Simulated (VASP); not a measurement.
## KFeSi under several levels and settings

How do the results for KFeSi move with the method? The steps: rough relaxation of the start cell, second relaxation, reference run, relaxation driven by ASE (revPBE + D3) and zone-centre phonons (r2SCAN-L). The cell is invented: other elements were put on sites of a known structure type. It may not be a known or stable phase.

Program: VASP 6.6.1. Level of theory: PBE, spin-polarised from a ferromagnetic start (one magnetic atom a cell); plane waves and PAW (K_sv, Fe, Si), in the first sound run; inputs show where later runs differ. Results are calculated unless marked as measured.

### Step 1. Set-up

Before any relaxation, the start is as follows. Symmetry: P-6m2, No. 187, hexagonal system. The conventional cell has a = 4.276 Å, b = 4.276 Å, c = 4.286 Å, α = 90.00°, β = 90.00°, γ = 120.00°. Nearest to K lie 3 Si at 2.47 Å and 6 Fe at 3.27 Å. Nearest to Fe lie 6 Si at 3.27 Å and 6 K at 3.27 Å. Nearest to Si lie 3 K at 2.47 Å. Farther neighbours are not listed.

### Step 2. Rough relaxation of the start cell

The start is only an estimate, so a cheap relaxation brings it near a minimum before any careful run. PBE, the usual starting point, adds the gradient of the density.

File INCAR:

```
SYSTEM = KFeSi
PREC = Normal
ENCUT = 400
EDIFF = 1E-05
NELM = 60
ISMEAR = -1
SIGMA = 0.05
LREAL = .FALSE.
ALGO = Fast
GGA = PE
NBANDS = 18
ISPIN = 2
MAGMOM = 0 3 0
LMAXMIX = 4
LORBIT = 11
LWAVE = .FALSE.
LCHARG = .FALSE.
IBRION = 2
NSW = 40
ISIF = 3
EDIFFG = -0.04
```

File POSCAR:

```
KFeSi
1.0
    4.2756079900      0.0000000000      0.0000000000
   -2.1378039900      3.7027851400      0.0000000000
    0.0000000000      0.0000000000      4.2862818400
K Fe Si
1 1 1
Direct
    0.3333333300      0.6666666700      0.5000000000
    0.6666666700      0.3333333300      0.0000000000
    0.0000000000      0.0000000000      0.5000000000
```

File KPOINTS:

```
Automatic mesh
0
Gamma
5 5 4
0 0 0
```

The projector-augmented-wave data sets are K_sv, Fe and Si (PBE family, release 64).

Command:

```sh
> mpirun -np 1 vasp_std
```

Log:

```text
[banner, memory and clock lines left out]
running    1 mpi-ranks, on    1 nodes
 distrk:  each k-point on    1 cores,    1 groups
 distr:  one band on    1 cores,    1 groups

 POSCAR found type information on POSCAR K FeSi
 POSCAR found :  3 types and       3 ions
 LDA part: xc-table for (Slater+PW92), standard interpolation
 POSCAR, INCAR and KPOINTS ok, starting setup
 FFT: planning ... GRIDC
 FFT: planning ... GRID_SOFT
 FFT: planning ... GRID
 WAVECAR not read
 entering main loop
       N       E                     dE             d eps       ncg     rms          rms(c)
DAV:   1     0.110714697125E+03    0.11071E+03   -0.76736E+03  1080   0.876E+02
DAV:   2    -0.303770533506E+01   -0.11375E+03   -0.10778E+03  1092   0.247E+02
DAV:   3    -0.113255964561E+02   -0.82879E+01   -0.81388E+01  1936   0.602E+01
DAV:   4    -0.114971458872E+02   -0.17155E+00   -0.17079E+00  1378   0.724E+00
DAV:   5    -0.115055864911E+02   -0.84406E-02   -0.84357E-02  1752   0.160E+00    0.293E+01
RMM:   6    -0.313442665068E+02   -0.19839E+02   -0.67057E+01  1098   0.742E+01    0.685E+01
RMM:   7    -0.832350293227E+01    0.23021E+02   -0.25854E+01  1080   0.481E+01    0.706E+00
RMM:   8    -0.828879096257E+01    0.34712E-01   -0.18815E+00  1081   0.101E+01    0.101E+01
RMM:   9    -0.816470116548E+01    0.12409E+00   -0.60677E-01  1111   0.781E+00    0.382E+00
RMM:  10    -0.818982082156E+01   -0.25120E-01   -0.44844E-02  1259   0.136E+00    0.277E+00
RMM:  11    -0.817809292075E+01    0.11728E-01   -0.15847E-02  1268   0.793E-01    0.185E+00
RMM:  12    -0.817591582523E+01    0.21771E-02   -0.10270E-02  1254   0.640E-01    0.101E+00
RMM:  13    -0.817629284753E+01   -0.37702E-03   -0.31065E-03  1327   0.339E-01    0.932E-01
RMM:  14    -0.817556646804E+01    0.72638E-03   -0.23454E-03  1238   0.361E-01    0.582E-01
RMM:  15    -0.817549145814E+01    0.75010E-04   -0.23220E-03  1276   0.330E-01    0.172E-01
RMM:  16    -0.817557598583E+01   -0.84528E-04   -0.58169E-04  1255   0.158E-01    0.683E-02
RMM:  17    -0.817560808154E+01   -0.32096E-04   -0.23788E-04  1257   0.682E-02    0.342E-02
RMM:  18    -0.817562685631E+01   -0.18775E-04   -0.96480E-05  1105   0.468E-02    0.102E-02
RMM:  19    -0.817563300120E+01   -0.61449E-05   -0.49518E-05   974   0.313E-02
   1 F= -.81756330E+01 E0= -.81578150E+01  d E =-.817563E+01  mag=     2.7486
 curvature:   0.00 expect dE= 0.000E+00 dE for cont linesearch  0.000E+00
 trial: gam= 0.00000 g(F)=  0.577E-44 g(S)=  0.234E+01 ort = 0.000E+00 (trialstep = 0.100E+01)
 search vector abs. value=  0.234E+01
 bond charge predicted
       N       E                     dE             d eps       ncg     rms          rms(c)
DAV:   1    -0.215382611658E+02   -0.13363E+02   -0.21033E+02  1132   0.153E+02    0.421E+01
RMM:   2    -0.859733652271E+02   -0.64435E+02   -0.32454E+01  1146   0.295E+01    0.546E+01
RMM:   3    -0.102381806270E+02    0.75735E+02   -0.20409E+01  1137   0.471E+01    0.185E+01
RMM:   4    -0.102117896158E+02    0.26391E-01   -0.59359E+00  1123   0.182E+01    0.194E+01
RMM:   5    -0.104190946471E+02   -0.20731E+00   -0.33694E+00  1133   0.167E+01    0.179E+01
RMM:   6    -0.829839000606E+01    0.21207E+01   -0.13956E+00  1102   0.126E+01    0.747E+00
RMM:   7    -0.857266026525E+01   -0.27427E+00   -0.23731E-01  1209   0.354E+00    0.918E+00
RMM:   8    -0.856710059637E+01    0.55597E-02   -0.86238E-02  1446   0.198E+00    0.939E+00
RMM:   9    -0.852535802235E+01    0.41743E-01   -0.19034E-02  1441   0.877E-01    0.827E+00
RMM:  10    -0.853797748416E+01   -0.12619E-01   -0.85038E-03  1517   0.570E-01    0.820E+00
RMM:  11    -0.847966858382E+01    0.58309E-01   -0.43623E-02  1349   0.151E+00    0.624E+00
RMM:  12    -0.842394849788E+01    0.55720E-01   -0.82590E-02  1434   0.206E+00    0.426E+00
RMM:  13    -0.842698684718E+01   -0.30383E-02   -0.18749E-02  1179   0.132E+00    0.399E+00
RMM:  14    -0.838011538982E+01    0.46871E-01   -0.91908E-02  1457   0.249E+00    0.190E+00
RMM:  15    -0.838268294209E+01   -0.25676E-02   -0.30926E-02  1402   0.152E+00    0.204E+00
RMM:  16    -0.837035223420E+01    0.12331E-01   -0.61212E-03  1310   0.610E-01    0.176E+00
RMM:  17    -0.836429471528E+01    0.60575E-02   -0.23352E-03  1232   0.347E-01    0.116E+00
RMM:  18    -0.836643895459E+01   -0.21442E-02   -0.36761E-03  1223   0.466E-01    0.671E-01
RMM:  19    -0.835943660596E+01    0.70023E-02   -0.78733E-03  1328   0.717E-01    0.691E-01
RMM:  20    -0.836706065791E+01   -0.76241E-02   -0.23659E-03  1198   0.491E-01    0.686E-01
RMM:  21    -0.836851956540E+01   -0.14589E-02   -0.18343E-03  1230   0.399E-01    0.451E-01
RMM:  22    -0.836570334734E+01    0.28162E-02   -0.27658E-03  1328   0.434E-01    0.517E-01
RMM:  23    -0.836864503193E+01   -0.29417E-02   -0.21215E-03  1207   0.461E-01    0.125E-01
RMM:  24    -0.836905272538E+01   -0.40769E-03   -0.22022E-04  1101   0.136E-01    0.614E-02
RMM:  25    -0.836916459680E+01   -0.11187E-03   -0.68881E-05  1078   0.689E-02    0.561E-02
RMM:  26    -0.836917761490E+01   -0.13018E-04   -0.41470E-05  1040   0.531E-02    0.253E-02
RMM:  27    -0.836918520702E+01   -0.75921E-05   -0.19587E-05   882   0.327E-02
   2 F= -.83691852E+01 E0= -.83378194E+01  d E =-.193552E+00  mag=    -0.0211
[... from here on, the cycles between the ionic steps are left out ...]
   3 F= -.85578432E+01 E0= -.85228064E+01  d E =-.382210E+00  mag=     0.0213
   4 F= -.85900333E+01 E0= -.85540280E+01  d E =-.414400E+00  mag=     0.0481
   5 F= -.10439942E+02 E0= -.10416309E+02  d E =-.184991E+01  mag=    -2.9081
   6 F= -.10764317E+02 E0= -.10749046E+02  d E =-.217428E+01  mag=    -2.8432
[...]
WARNING in EDDRMM: call to ZHEGV failed, returncode =   6  3      9
   7 F= -.10849800E+02 E0= -.10835557E+02  d E =-.225977E+01  mag=     2.9207
   8 F= -.11424068E+02 E0= -.11404849E+02  d E =-.283403E+01  mag=     2.8795
   9 F= -.11455261E+02 E0= -.11436232E+02  d E =-.286523E+01  mag=     2.7322
  10 F= -.11479588E+02 E0= -.11458577E+02  d E =-.288955E+01  mag=     2.7468
  11 F= -.11484830E+02 E0= -.11465031E+02  d E =-.289480E+01  mag=     2.7046
  12 F= -.11501937E+02 E0= -.11483811E+02  d E =-.171072E-01  mag=     2.7986
  13 F= -.11502369E+02 E0= -.11483905E+02  d E =-.175394E-01  mag=     2.7957
  14 F= -.11506676E+02 E0= -.11487827E+02  d E =-.430670E-02  mag=     2.8062
 trial-energy change:   -0.004307  1 .order   -0.005067   -0.036052    0.025918
 step:   0.8891(harm=  0.9176)  dis= 0.00000  next Energy=   -11.512394 (dE=-0.100E-01)
 bond charge predicted
       N       E                     dE             d eps       ncg     rms          rms(c)
DAV:   1    -0.116594981546E+02   -0.15283E+00   -0.22483E+00  1214   0.170E+01    0.397E+00
RMM:   2    -0.121413539118E+02   -0.48186E+00   -0.21048E+00  1088   0.132E+01    0.102E+01
RMM:   3    -0.115176103173E+02    0.62374E+00   -0.74712E-01  1106   0.864E+00    0.695E-01
RMM:   4    -0.115124494441E+02    0.51609E-02   -0.40312E-02  1108   0.127E+00    0.594E-01
RMM:   5    -0.115118137141E+02    0.63573E-03   -0.10520E-02  1262   0.698E-01    0.457E-01
RMM:   6    -0.115120217182E+02   -0.20800E-03   -0.28096E-03  1405   0.296E-01    0.202E-01
RMM:   7    -0.115121541999E+02   -0.13248E-03   -0.11115E-03  1427   0.175E-01    0.925E-02
RMM:   8    -0.115122397730E+02   -0.85573E-04   -0.43859E-04  1344   0.101E-01    0.362E-02
RMM:   9    -0.115122745080E+02   -0.34735E-04   -0.20608E-04  1186   0.683E-02    0.271E-02
RMM:  10    -0.115122953586E+02   -0.20851E-04   -0.11218E-04  1060   0.512E-02    0.161E-02
RMM:  11    -0.115123130344E+02   -0.17676E-04   -0.71417E-05  1015   0.438E-02    0.106E-02
RMM:  12    -0.115123172876E+02   -0.42532E-05   -0.49643E-05   933   0.348E-02
  15 F= -.11512317E+02 E0= -.11493751E+02  d E =-.994788E-02  mag=     2.8019
 curvature:  -0.57 expect dE=-0.228E-04 dE for cont linesearch -0.328E-05
 trial: gam=-0.00175 g(F)=  0.573E-43 g(S)=  0.400E-04 ort =-0.405E-03 (trialstep = 0.144E+01)
 search vector abs. value=  0.415E-04
 reached required accuracy - stopping structural energy minimisation
```

Elapsed: 3 min, on 1 MPI rank of AMD EPYC 9R14 (Zen 4), shared host; peak memory 0.14 GiB.

The logs omit lines about the potential files and the build; timing stands in the text.

Parts of OUTCAR (step 2):

```text
ion  position               nearest neighbor table
   1  0.333  0.667  0.500-   3 2.47   3 2.47   3 2.47   2 3.27   2 3.27   2 3.27   2 3.27   2 3.27
                             2 3.27
   2  0.667  0.333  0.000-   1 3.27   1 3.27   1 3.27   1 3.27   1 3.27   1 3.27
   3  0.000  0.000  0.500-   1 2.47   1 2.47   1 2.47

  LATTYP: Found a hexagonal cell.
 ALAT       =     4.2756079900
 C/A-ratio  =     1.0024964520

 Subroutine GETGRP returns: Found 12 space group operations
 (whereof 12 operations were pure point group operations)

The static configuration has the point symmetry D_3h.

 Found     15 irreducible k-points:

   k-points           NKPTS =     15   k-points in BZ     NKDIM =     15   number of bands    NBANDS=     18

   dimension x,y,z NGX =    24 NGY =   24 NGZ =   24
   dimension x,y,z NGXF=    48 NGYF=   48 NGZF=   48

   ENCUT  =  400.0 eV  29.40 Ry    5.42 a.u.   6.97  6.97  6.99*2*pi/ulx,y,z

   NELECT =      21.0000    total number of electrons

 k-points in reciprocal lattice and weights: Automatic mesh
   0.00000000  0.00000000  0.00000000       0.010
   0.20000000  0.00000000  0.00000000       0.060
   0.40000000  0.00000000  0.00000000       0.060
   0.20000000  0.20000000  0.00000000       0.060
   0.40000000  0.20000000  0.00000000       0.060
   0.00000000  0.00000000  0.25000000       0.020
   0.20000000  0.00000000  0.25000000       0.120
   0.40000000  0.00000000  0.25000000       0.120
   0.20000000  0.20000000  0.25000000       0.120
[...]
0.20000000  0.20000000  0.50000000       0.060
   0.40000000  0.20000000  0.50000000       0.060

 average (electrostatic) potential at core
       1 -34.4907       2 -45.1908       3 -86.0266

 E-fermi :   4.2102

 spin component 1
 k-point     1 :       0.0000    0.0000    0.0000
  band No.  band energies     occupation
    ...
      9       2.3512      1.00000
     10       2.3512      1.00000
     11       2.4233      1.00000
     12       2.6739      1.00000
     13       2.6739      1.00000
     14       6.4537      0.00000
     15       6.4538      0.00000
     16       8.1004      0.00000
     17      11.5105      0.00000
     18      11.9693      0.00000

 k-point     2 :       0.2000    0.0000    0.0000
  band No.  band energies     occupation
    ...
      9       1.8192      1.00000
     10       2.2876      1.00000
     11       2.6733      1.00000
     12       2.6733      1.00000
     13       3.7307      0.99993
     14       5.9019      0.00000
     15       6.5414      0.00000
     16       8.1497      0.00000
     17      11.6640      0.00000
     18      11.6937      0.00000

 k-point     3 :       0.4000    0.0000    0.0000
  band No.  band energies     occupation
    ...
      9       1.5137      1.00000
     10       2.1750      1.00000
     11       2.6726      1.00000
     12       2.6729      1.00000
     13       3.9906      0.98777
     14       6.6645      0.00000
     15       7.0147      0.00000
     16       8.2140      0.00000
     17      10.4431      0.00000
     18      11.4347      0.00000

 k-point     4 :       0.2000    0.2000    0.0000
  band No.  band energies     occupation
    ...
      8       1.0841      1.00000
      9       1.6394      1.00000
     10       1.8956      1.00000
     11       2.6720      1.00000
     12       2.6739      1.00000
     13       4.4979      0.00316
     14       5.7833      0.00000
     15       7.3221      0.00000
     16       8.1777      0.00000
     17      10.6192      0.00000
    ...

 k-point     5 :       0.4000    0.2000    0.0000
  band No.  band energies     occupation
    ...
      8       1.1799      1.00000
      9       1.4277      1.00000
     10       1.6872      1.00000
     11       2.6712      1.00000
     12       2.6743      1.00000
     13       4.4127      0.01711
     14       6.5349      0.00000
     15       7.9981      0.00000
     16       8.8562      0.00000
     17       9.7224      0.00000
    ...

 k-point     6 :       0.0000    0.0000    0.2500
  band No.  band energies     occupation
    ...
      9       1.7049      1.00000
     10       1.9979      1.00000
     11       3.3270      1.00000
     12       3.5510      1.00000
     13       3.5510      1.00000
     14       6.4509      0.00000
     15       7.1764      0.00000
     16       7.1764      0.00000
     17      11.3582      0.00000
     18      11.9615      0.00000

  Total       -0.0288504     -0.0288504      0.0286359     -0.0000000     -0.0000000      0.0000000
  in kB       -0.7402208     -0.7402208      0.7347186     -0.0000000     -0.0000000      0.0000000
  external PRESSURE =      -0.2485744 kB  Pullay stress =       0.0000000 kB

  energy-cutoff  :      400.00
  volume of cell :       62.45
      direct lattice vectors                 reciprocal lattice vectors
     5.319712424  0.000000001 -0.000000000     0.187980086  0.108530353  0.000000000
    -2.659856204  4.607006106 -0.000000000    -0.000000000  0.217060706 -0.000000000
    -0.000000000  0.000000000  2.547965271     0.000000000  0.000000000  0.392470027

 POSITION                                       TOTAL-FORCE (eV/Angst)
 -----------------------------------------------------------------------------------
     -0.00000      3.07134      1.27398        -0.000000      0.000000     -0.000000
      2.65986      1.53567     -0.00000         0.000000     -0.000000      0.000000
     -0.00000      0.00000      1.27398        -0.000000     -0.000000     -0.000000
 -----------------------------------------------------------------------------------
    total drift:                                0.000017     -0.000010     -0.000000

  FREE ENERGIE OF THE ION-ELECTRON SYSTEM (eV)
  ---------------------------------------------------
  free  energy   TOTEN  =       -11.5123172876 eV

  energy  without entropy=      -11.4751850676  energy(sigma->0) =      -11.49375118

 reached required accuracy - stopping structural energy minimisation

 total charge
# of ion       s       p       d       tot
------------------------------------------
    1        1.984   5.594   0.092   7.670
    2        0.397   0.201   6.174   6.772
    3        0.840   0.704   0.000   1.544
--------------------------------------------------
tot          3.221   6.499   6.266  15.986

 magnetization (x)
# of ion       s       p       d       tot
------------------------------------------
    1       -0.003  -0.001  -0.010  -0.015
    2        0.028  -0.010   2.802   2.820
    3        0.011  -0.012   0.000  -0.001
--------------------------------------------------
tot          0.036  -0.024   2.791   2.804

[... 6 further parts left out ...]
```

CONTCAR:

```
KFeSi
   1.00000000000000
     5.3197124235365898    0.0000000013364402   -0.0000000000000000
    -2.6598562043899028    4.6070061058327090   -0.0000000000000000
    -0.0000000000000000    0.0000000000000000    2.5479652710955638
  K               Fe              Si
     1     1     1
Direct
     0.3333333300000021    0.6666666699999979    0.5000000000000000
     0.6666666699999979    0.3333333300000021    0.0000000000000000
     0.0000000000000000    0.0000000000000000    0.5000000000000000
```

The cell holds one magnetic atom, so no antiferromagnetic order fits into it. The k-mesh is coarse for a metal. LASPH is off, so gradient terms of the non-spherical density inside the spheres are left out; for open d or f shells this can shift gaps and moments. This relaxation is a rough one on cheap settings, only to bring the start near its minimum. The run keeps the 12 symmetry operations of its start, so it cannot find a distortion of lower symmetry.

The steps of the relaxation:

| step | energy less that of the first step (eV) | largest force (eV/Å) | pressure (GPa) | volume (Å³) |
| --- | --- | --- | --- | --- |
| 1 | 0.0000 | 0.0000 | 8.94 | 67.86 |
| 2 | -0.1936 | 0.0000 | -1.87 | 80.03 |
| 3 | -0.3822 | 0.0000 | -3.84 | 84.84 |
| 4 | -0.4144 | 0.0000 | -4.51 | 86.65 |
| 5 | -2.2643 | 0.0000 | -3.52 | 78.24 |
| 6 | -2.5887 | 0.0000 | 18.04 | 52.65 |
| 7 | -2.6742 | 0.0000 | -3.75 | 72.07 |
| 8 | -3.2484 | 0.0000 | -1.54 | 62.39 |
| 9 | -3.2796 | 0.0000 | 4.09 | 57.53 |
| 10 | -3.3040 | 0.0000 | 0.57 | 60.02 |
| 11 | -3.3092 | 0.0000 | 1.63 | 59.13 |
| 12 | -3.3263 | 0.0000 | 1.68 | 60.60 |
| 13 | -3.3267 | 0.0000 | 1.67 | 60.44 |
| 14 | -3.3310 | 0.0000 | -1.13 | 64.03 |
| 15 | -3.3367 | 0.0000 | -0.02 | 62.45 |

| cell as run | before | after | change |
| --- | --- | --- | --- |
| a (Å) | 4.276 | 5.320 | +24.4 % |
| b (Å) | 4.276 | 5.320 | +24.4 % |
| c (Å) | 4.286 | 2.548 | -40.6 % |
| volume (Å³/atom) | 22.62 | 20.82 | -8.0 % |

Final coordinates:

```xyz
3
Lattice="5.3197 0.0000 0.0000 -2.6599 4.6070 0.0000 0.0000 0.0000 2.5480" Properties=species:S:1:pos:R:3 pbc="T T T"
K     0.0000    3.0713    1.2740
Fe    2.6599    1.5357    0.0000
Si    0.0000    0.0000    1.2740
```

This step gave:

| Quantity | Value |
| --- | --- |
| electrons | 21 |
| bands | 18 |
| irreducible k-points | 15 |
| symmetry operations | 12 |
| free energy (TOTEN) | -11.51 eV |
| energy at zero smearing | -11.49 eV |
| Fermi energy | 4.210 eV |
| pressure | -0.02486 GPa |
| moment of the cell, from the last line of the log | 2.802 μB |
| metallic | yes |
| SCF cycles over all ionic steps | 255 |

Spin moment in the PAW sphere by atom:

| atom | spin moment in the PAW sphere (μB) |
| --- | --- |
| K1 | -0.01 |
| Fe2 | 2.82 |
| Si3 | 0.00 |

It ends with forces that vanish by symmetry and a pressure of -0.02 GPa.

(Part 1 of 4 ends here.)

[Lines on the potential files, build, host, timing and source positions are cut from VASP's logs without a mark.]

[Logs are printed without paths, hosts, clocks, repeated set-up lines and the standing remarks that a program may print on its own settings, such as how far it seeks lower states.]

[Hosts, paths, dates, database ids (printed as entryN), source tags and the programs' standing remarks are cut or masked in the printed files.]

[A measured line is paired with the nearest computed mode of its activity, which favours agreement.]

[In band tables of VASP the shares of atoms and orbitals are scaled to a sum of 1 inside the atoms' spheres.]
